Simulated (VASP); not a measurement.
# HgPt (P4/mmm) in VASP: notebook, part 2 of 2

VASP 6.6.1. The steps go on from the part before.

**3. Single point, PBEsol (strain -0.030 along x and y, -0.015 along z)**

Input file INCAR:

```
  PREC = Accurate
  ENCUT = 520
  EDIFF = 1E-6
  ISMEAR = 0
  SIGMA = 0.15
  LREAL = F
  LASPH = T
  NELM = 100
  ALGO = Fast
  ISIF = 2
  LWAVE = F
  LCHARG = F
  GGA = PS
  NBANDS = 18
```

Input file KPOINTS:

```
Automatic mesh
0
Gamma
  16 16 12
```

Input file POSCAR:

```
HgPt
1.0
    2.8818700000      0.0000000000      0.0000000000
    0.0000000000      2.8818700000      0.0000000000
    0.0000000000      0.0000000000      3.7676250000
Hg Pt
1 1
Direct
    0.0000000000      0.0000000000      0.0000000000
    0.5000000000      0.5000000000      0.5000000000
```

Potentials or basis: VASP PAW PBE potentials, release 64 (Hg, Pt).

The run is started by

```bash
$ cat potpaw_PBE.64/Hg/POTCAR potpaw_PBE.64/Pt/POTCAR > POTCAR
$ mpirun -np 1 vasp_std > vasp.out
```

OUTCAR:

```text
PREC = Accurate
   ENCUT = 520
   EDIFF = 1E-6
   ISMEAR = 0
   LREAL = F
   LASPH = T
   NELM = 100
   ISIF = 2
   GGA = PS

 ion  position               nearest neighbor table
   1  0.000  0.000  0.000-   2 2.78   2 2.78   2 2.78   2 2.78   2 2.78   2 2.78   2 2.78   2 2.78

   2  0.500  0.500  0.500-   1 2.78   1 2.78   1 2.78   1 2.78   1 2.78   1 2.78   1 2.78   1 2.78

  LATTYP: Found a simple tetragonal cell.
 ALAT       =     2.8818700000
 C/A-ratio  =     1.3073542526

  Lattice vectors:

 A1 = (   2.8818700000,   0.0000000000,   0.0000000000)
 A2 = (   0.0000000000,   2.8818700000,   0.0000000000)
 A3 = (   0.0000000000,   0.0000000000,   3.7676250000)

Analysis of symmetry for initial positions (statically):
=====================================================================
 Subroutine PRICEL returns:
 Original cell was already a primitive cell.

 Routine SETGRP: Setting up the symmetry group for a
 simple tetragonal supercell.

 Subroutine GETGRP returns: Found 16 space group operations
 (whereof 16 operations were pure point group operations)
 out of a pool of 16 trial point group operations.

The static configuration has the point symmetry D_4h.

Analysis of symmetry for dynamics (positions and initial velocities):
=====================================================================
 Subroutine PRICEL returns:
 Original cell was already a primitive cell.

 Routine SETGRP: Setting up the symmetry group for a
 simple tetragonal supercell.

 Subroutine GETGRP returns: Found 16 space group operations
 (whereof 16 operations were pure point group operations)
 out of a pool of 16 trial point group operations.

The dynamic configuration has the point symmetry D_4h.

 Subroutine INISYM returns: Found 16 space group operations
[... 112 lines left out ...]
   ISMEAR =     0;   SIGMA  =   0.15  broadening in eV -4-tet -1-fermi 0-gaus
   EFERMI_NEDOS =   21; number of points for ismear=-14 and -15
   IALGO  =     68    algorithm
   IMIX   =      4    mixing-type and parameters
     AMIX     =   0.40;   BMIX     =  1.00
     AMIX_MAG =   1.60;   BMIX_MAG =  1.00
  volume/ion in A,a.u.               =      15.65       105.58
  Fermi-wavevector in a.u.,A,eV,Ry     =   1.455717  2.750906 28.832263  2.119112
  Thomas-Fermi vector in A             =   2.572719
   LORBIT       =      0    0 simple, 1 ext, 2 COOP (PROOUT), +10 PAW based schemes
   GGA     = PS    functional components
   LHFCALC =     F    Hartree Fock is set to
   AEXX    =    0.0000 exact exchange contribution
   IVDW    =     0    specifies the selected vdW correction
   LEPSILON=     F    determine dielectric tensor
   LRPA    =     F    only Hartree local field effects (RPA)
 non-spin polarized calculation
 RMM-DIIS sequential band-by-band and
 Gauss-broadening in eV      SIGMA  =   0.15
  energy-cutoff  :      520.00
  volume of cell :       31.29
 maximum number of plane-waves:       860
 NGX is ok and might be reduce to    24
   NGX = 11   NGY = 11   NGZ = 15

 number of electron      22.0000004 magnetization

 Free energy of the ion-electron system (eV)
  ---------------------------------------------------
  ext. energy  EPLUGINS =         0.00000000
  ---------------------------------------------------
  free energy    TOTEN  =        -7.32500040 eV

  energy without entropy =       -7.31910582  energy(sigma->0) =       -7.32205311

 E-fermi :   8.4880     XC(G=0): -13.3957

 val. band max:        8.4715285553   @ k =   0.4375   0.1250   0.5000
 cond. band min:       8.4944248612   @ k =   0.3125   0.2500   0.5000
 fundamental gap:      0.0228963059
 Fermi energy:         8.4879700011

 k-point     1 :       0.0000    0.0000    0.0000
  band No.  band energies     occupation
      1      -3.1121      2.00000
      2      -1.0041      2.00000
      3      -0.8346      2.00000
      4       1.0255      2.00000
      5       1.0255      2.00000
      6       1.8430      2.00000
[... 481 lines left out ...]
      5       1.0271      2.00000
      6       2.6497      2.00000
[... 10 lines left out ...]
     17      21.8606      0.00000
     18      22.9011      0.00000

 [... further k-points ...]

------------------------ aborting loop because EDIFF is reached ----------------------------------------

  FORCE on cell =-STRESS in cart. coord.  units (eV):
  Direction    XX          YY          ZZ          XY          YZ          ZX
  --------------------------------------------------------------------------------------
  -------------------------------------------------------------------------------------
  Total        4.4913970      4.4913970      4.5913043      0.0000000      0.0000000      0.0000000
  in kB      229.9723283    229.9723283    235.0878688      0.0000000      0.0000000      0.0000000
  external PRESSURE =     231.6775085 kB  Pullay stress =       0.0000000 kB

 VOLUME and BASIS-vectors are now :
 -----------------------------------------------------------------------------
  energy-cutoff  :      520.00
  volume of cell :       31.29
      direct lattice vectors                 reciprocal lattice vectors
     2.881870000  0.000000000  0.000000000     0.346996915  0.000000000  0.000000000
     0.000000000  2.881870000  0.000000000     0.000000000  0.346996915  0.000000000
     0.000000000  0.000000000  3.767625000     0.000000000  0.000000000  0.265419196

 POSITION                                       TOTAL-FORCE (eV/Angst)
 -----------------------------------------------------------------------------------
      0.00000      0.00000      0.00000         0.000000      0.000000      0.000000
      1.44094      1.44094      1.88381         0.000000      0.000000      0.000000
 -----------------------------------------------------------------------------------
    total drift:                                0.000000      0.000000     -0.000000

  FREE ENERGIE OF THE ION-ELECTRON SYSTEM (eV)
  ---------------------------------------------------
  free  energy   TOTEN  =        -7.3250004016 eV

  energy  without entropy=       -7.3191058199  energy(sigma->0) =       -7.32205311
```

OSZICAR:

```text
N       E                     dE             d eps       ncg     rms          rms(c)
DAV:   1     0.149292739066E+03    0.14929E+03   -0.11990E+04 11700   0.123E+03
DAV:   2    -0.459100014030E+01   -0.15388E+03   -0.14599E+03 11856   0.300E+02
DAV:   3    -0.771618263995E+01   -0.31252E+01   -0.31125E+01 13180   0.468E+01
DAV:   4    -0.772800962008E+01   -0.11827E-01   -0.11825E-01 12542   0.268E+00
DAV:   5    -0.772811293777E+01   -0.10332E-03   -0.10332E-03 12590   0.277E-01    0.178E+01
RMM:   6    -0.739343055356E+01    0.33468E+00   -0.41120E-01 11492   0.529E+00    0.117E+01
RMM:   7    -0.733318886378E+01    0.60242E-01   -0.16347E-01 11715   0.290E+00    0.196E+00
RMM:   8    -0.732575220081E+01    0.74367E-02   -0.16887E-02 12046   0.106E+00    0.604E-01
RMM:   9    -0.732501831443E+01    0.73389E-03   -0.13415E-03 12431   0.350E-01    0.975E-02
RMM:  10    -0.732500120461E+01    0.17110E-04   -0.12299E-04 12568   0.842E-02    0.278E-02
RMM:  11    -0.732500012854E+01    0.10761E-05   -0.23389E-05 12572   0.372E-02    0.114E-02
RMM:  12    -0.732500040156E+01   -0.27302E-06   -0.47644E-06 11013   0.184E-02
   1 F= -.73250004E+01 E0= -.73220531E+01  d E =-.589458E-02
```

stdout:

```text
POSCAR found type information on POSCAR HgPt
 POSCAR found :  2 types and       2 ions
 scaLAPACK will be used
 -----------------------------------------------------------------------------
|                                                                             |
|                                                                             |
|     You enforced a specific xc type in the INCAR file but a different       |
|     I HOPE YOU KNOW WHAT YOU ARE DOING!                                     |
|                                                                             |
 -----------------------------------------------------------------------------

 LDA part: xc-table for (Slater+PW92), standard interpolation
 POSCAR, INCAR and KPOINTS ok, starting setup
 FFT: planning ... GRIDC
 FFT: planning ... GRID_SOFT
 FFT: planning ... GRID
 WAVECAR not read
 entering main loop
```

Run time: 90 s. Hardware: 1 thread of Intel Xeon Platinum 8259CL at 2.50GHz (Skylake/Cascade Lake), shared host; peak memory 0.29 GiB.

Results:

```
Free energy            : -7.3250 eV
Pressure               : 23.2 GPa
Band gap on the k mesh : zero (bands 11 and 12 overlap by 4.12 eV)
```

Caveat: the cell differs from its parent crystal (strain -0.030 along x and y, -0.015 along z); the cell stands under pressure; the PAW data sets were made with another functional, which shifts forces and pressure a little; spin-orbit coupling is left out, which moves the levels of the heavy elements.

**4. Single point, PBEsol (strain -0.030 along x and y, +0.000 along z)**

Input file INCAR:

```
PREC = Accurate
ENCUT = 520
EDIFF = 1E-6
ISMEAR = 0
SIGMA = 0.15
LREAL = F
LASPH = T
NELM = 100
ALGO = Fast
ISIF = 2
LWAVE = F
LCHARG = T
GGA = PS
LELF = T
LVHAR = T
NBANDS = 18
```

KPOINTS is that of step 3.

Edit POSCAR of step 3 so:

```diff
@@ -4,3 +4,3 @@
     0.0000000000      2.8818700000      0.0000000000
-    0.0000000000      0.0000000000      3.7676250000
+    0.0000000000      0.0000000000      3.8250000000
 Hg Pt
```

The run is started by

```bash
$ cat potpaw_PBE.64/Hg/POTCAR potpaw_PBE.64/Pt/POTCAR > POTCAR
$ mpirun -np 1 vasp_std > vasp.out
```

Wall time 91 s (1 thread of Intel Xeon Platinum 8259CL at 2.50GHz (Skylake/Cascade Lake), shared host); peak memory 0.3 GiB.

Results (log left out):

* Free energy: -7.3878 eV
* Pressure: 18.8 GPa
* Band gap on the k mesh: zero (bands 11 and 12 overlap by 4.11 eV)

Stress tensor (GPa, compression positive):
```
18.96  0.00  0.00
 0.00 18.96  0.00
 0.00  0.00 18.37
```

Levels at points of the mesh, in eV from the Fermi level:
```csv
k point,band 7,band 8,band 9,band 10,band 11,band 12,band 13,band 14,band 15,band 16
"(0.00, 0.00, 0.00)",-4.41,-3.33,-1.20,-1.20,-0.87,0.99,6.87,8.89,8.89,14.54
"(0.50, 0.00, 0.00)",-4.56,-4.32,-3.42,-2.59,-1.84,1.06,8.72,9.92,10.39,11.13
"(0.50, 0.50, 0.00)",-1.62,-1.62,-1.46,-0.28,-0.28,0.14,4.64,6.04,9.34,10.17
"(0.00, 0.00, 0.50)",-6.46,-4.96,-2.80,-2.38,-2.38,-1.05,14.31,14.31,14.72,14.92
"(0.50, 0.00, 0.50)",-3.97,-2.33,-1.67,-1.55,-1.21,-1.10,2.91,3.55,13.54,13.83
"(0.50, 0.50, 0.50)",-4.91,-4.91,-1.92,0.15,2.11,5.76,6.16,6.16,6.17,6.17
```

Caveat: the cell differs from its parent crystal (strain -0.030 along x and y, +0.000 along z); the cell stands under pressure; the PAW data sets were made with another functional, which shifts forces and pressure a little; spin-orbit coupling is left out, which moves the levels of the heavy elements.

**5. Single point, PBEsol (strain -0.015 along x and y, -0.030 along z)**

Input file INCAR:

```
  PREC = Accurate
  ENCUT = 520
  EDIFF = 1E-7
  ISMEAR = 0
  SIGMA = 0.15
  LREAL = F
  LASPH = T
  NELM = 100
  ALGO = Fast
  ISIF = 2
  LWAVE = F
  LCHARG = T
  GGA = PS
  LELF = T
  LVHAR = T
  NBANDS = 18
```

Input file KPOINTS:

```
regular mesh
0
Gamma
  16 16 12
```

Input file POSCAR:

```
HgPt
1.0
    2.9264350000      0.0000000000      0.0000000000
    0.0000000000      2.9264350000      0.0000000000
    0.0000000000      0.0000000000      3.7102500000
Hg Pt
1 1
Direct
    0.0000000000      0.0000000000      0.0000000000
    0.5000000000      0.5000000000      0.5000000000
```

The run is started by

```bash
$ cat potpaw_PBE.64/Hg/POTCAR potpaw_PBE.64/Pt/POTCAR > POTCAR
$ mpirun -np 1 vasp_std > vasp.out
```

Wall time 1.8 min (1 thread of Intel Xeon Platinum 8259CL at 2.50GHz (Skylake/Cascade Lake), shared host); peak memory 0.3 GiB.

It converged, with:

```
Free energy            : -7.3831 eV
Pressure               : 18.9 GPa
Band gap on the k mesh : zero (bands 11 and 12 overlap by 4.08 eV)
```

Stress tensor (GPa, compression positive):
```
18.08  0.00  0.00
 0.00 18.08  0.00
 0.00  0.00 20.43
```

Levels at points of the mesh, in eV from the Fermi level:
```csv
k point,band 7,band 8,band 9,band 10,band 11,band 12,band 13,band 14,band 15,band 16
"(0.00, 0.00, 0.00)",-4.29,-3.23,-1.30,-1.30,-1.07,1.57,7.54,8.29,8.29,14.61
"(0.50, 0.00, 0.00)",-4.47,-4.36,-3.73,-2.78,-2.00,0.72,9.29,10.50,10.81,11.44
"(0.50, 0.50, 0.00)",-1.64,-1.58,-1.58,-0.58,-0.58,-0.16,4.44,5.52,9.68,10.34
"(0.00, 0.00, 0.50)",-6.48,-4.94,-2.60,-2.60,-2.56,-1.31,14.15,14.15,14.31,14.63
"(0.50, 0.00, 0.50)",-3.84,-2.30,-1.69,-1.66,-1.29,-1.18,3.01,3.37,13.27,13.55
"(0.50, 0.50, 0.50)",-5.04,-5.04,-1.85,-0.14,1.73,5.25,6.11,6.11,6.35,6.35
```

Caveat: the cell differs from its parent crystal (strain -0.015 along x and y, -0.030 along z); the cell stands under pressure; the PAW data sets were made with another functional, which shifts forces and pressure a little; spin-orbit coupling is left out, which moves the levels of the heavy elements.

**6. Overview**

| cell | further INCAR settings | gap on the mesh (eV) | pressure (GPa) |
| --- | --- | --- | --- |
| a = 2.882, b = 2.882, c = 3.710 Å, 2 atoms | ALGO = Fast; EDIFF = 1e-07; NBANDS = 18 | none | 28.0 |
| a = 2.882, b = 2.882, c = 3.768 Å, 2 atoms | ALGO = Fast; EDIFF = 1e-06; NBANDS = 18 | none | 23.2 |
| a = 2.882, b = 2.882, c = 3.825 Å, 2 atoms | ALGO = Fast; EDIFF = 1e-06; NBANDS = 18 | none | 18.8 |
| a = 2.926, b = 2.926, c = 3.710 Å, 2 atoms | ALGO = Fast; EDIFF = 1e-07; NBANDS = 18 | none | 18.9 |

Alike in all rows: task single point; level PBEsol; potentials or basis VASP PAW PBE potentials, release 64 (Hg, Pt); no spin polarisation; k mesh 16 × 16 × 12; cutoff (eV) 520; smearing gaussian 0.15 eV.

Caveats: the cell stands under pressure; the PAW data sets were made with another functional, which shifts forces and pressure a little; spin-orbit coupling is left out, which moves the levels of the heavy elements.

Absolute energies hang on the potentials; compare differences alone.

The gap in the log of VASP goes by the Fermi energy; the results here count the filled bands.